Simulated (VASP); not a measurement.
Set up this calculation in VASP 6.6.1, as the native input.

| Item | Value |
| --- | --- |
| Task | single point |
| Functional | PBE |
| Potentials or basis | VASP PAW PBE potentials, release 64 (Pd, Sb) |
| Cutoff | 520 eV |
| k mesh | 2 × 2 × 2 |
| Occupations | fermi-dirac, width 0.1 eV |
| Spin | no spin polarisation |
| Dipole correction | no |
| Further INCAR settings | ALGO = Fast; EDIFF = 1e-07; NBANDS = 48 |

The structure of Sb7Pd4 (a cell with a defect) lies in POSCAR:

```
Sb7Pd4
1.0
    6.5316310000      0.0000000000      0.0000000000
    0.0000000000      6.5316310000      0.0000000000
    0.0000000000      0.0000000000      6.5316310000
Pd Sb
4 7
Direct
   -0.0717851330     -0.0345645674      0.0257333888
    0.5321672336     -0.0278472559      0.4284834829
    0.5253200923      0.5693118610      0.0323332717
    0.0261380350      0.4714611098      0.5264951434
    0.3966147200      0.3612919958      0.3776540653
    0.1362619842      0.6202757014      0.8968265354
    0.8773084395      0.1009880993      0.6366054665
    0.6541017091      0.6237615077      0.6362378708
    0.8738812710      0.3615975857      0.1544295751
    0.1359332761      0.8434406353      0.3742259782
    0.5115031759     -0.0140704519      1.0118394625
```

These files were run (other wordings do the same):

INCAR

```
SYSTEM = Sb7Pd4
  PREC = Accurate
  ENCUT = 520
  EDIFF = 1E-7
  ISMEAR = -1
  SIGMA = 0.1
  LREAL = .FALSE.
  LASPH = .TRUE.
  NELM = 100
  ALGO = Fast
  ISIF = 2
  LWAVE = .FALSE.
  LCHARG = .FALSE.
  GGA = PE
  NBANDS = 48
```

KPOINTS

```
Automatic mesh
0
G
  2 2 2
  0 0 0
```

Potentials or basis: VASP PAW PBE potentials, release 64 (Pd, Sb).

The run is started by

```bash
$ cat potpaw_PBE.64/Pd/POTCAR potpaw_PBE.64/Sb/POTCAR > POTCAR
$ mpirun -np 1 vasp_std > vasp.out
```

It gave:

```yaml
Pressure: -1.7 GPa
Largest_force: 0.025 eV/Å
Band_gap_on_the_k_mesh: none (metal or under the smearing width)
```

Caveat: the k mesh is coarse (spacing up to 0.48 Å⁻¹), so the values aren't converged.

It took 70 s on 1 thread of Intel(R) Xeon(R) 6975P-C (Granite Rapids) (shared host), peak memory 0.38 GiB.
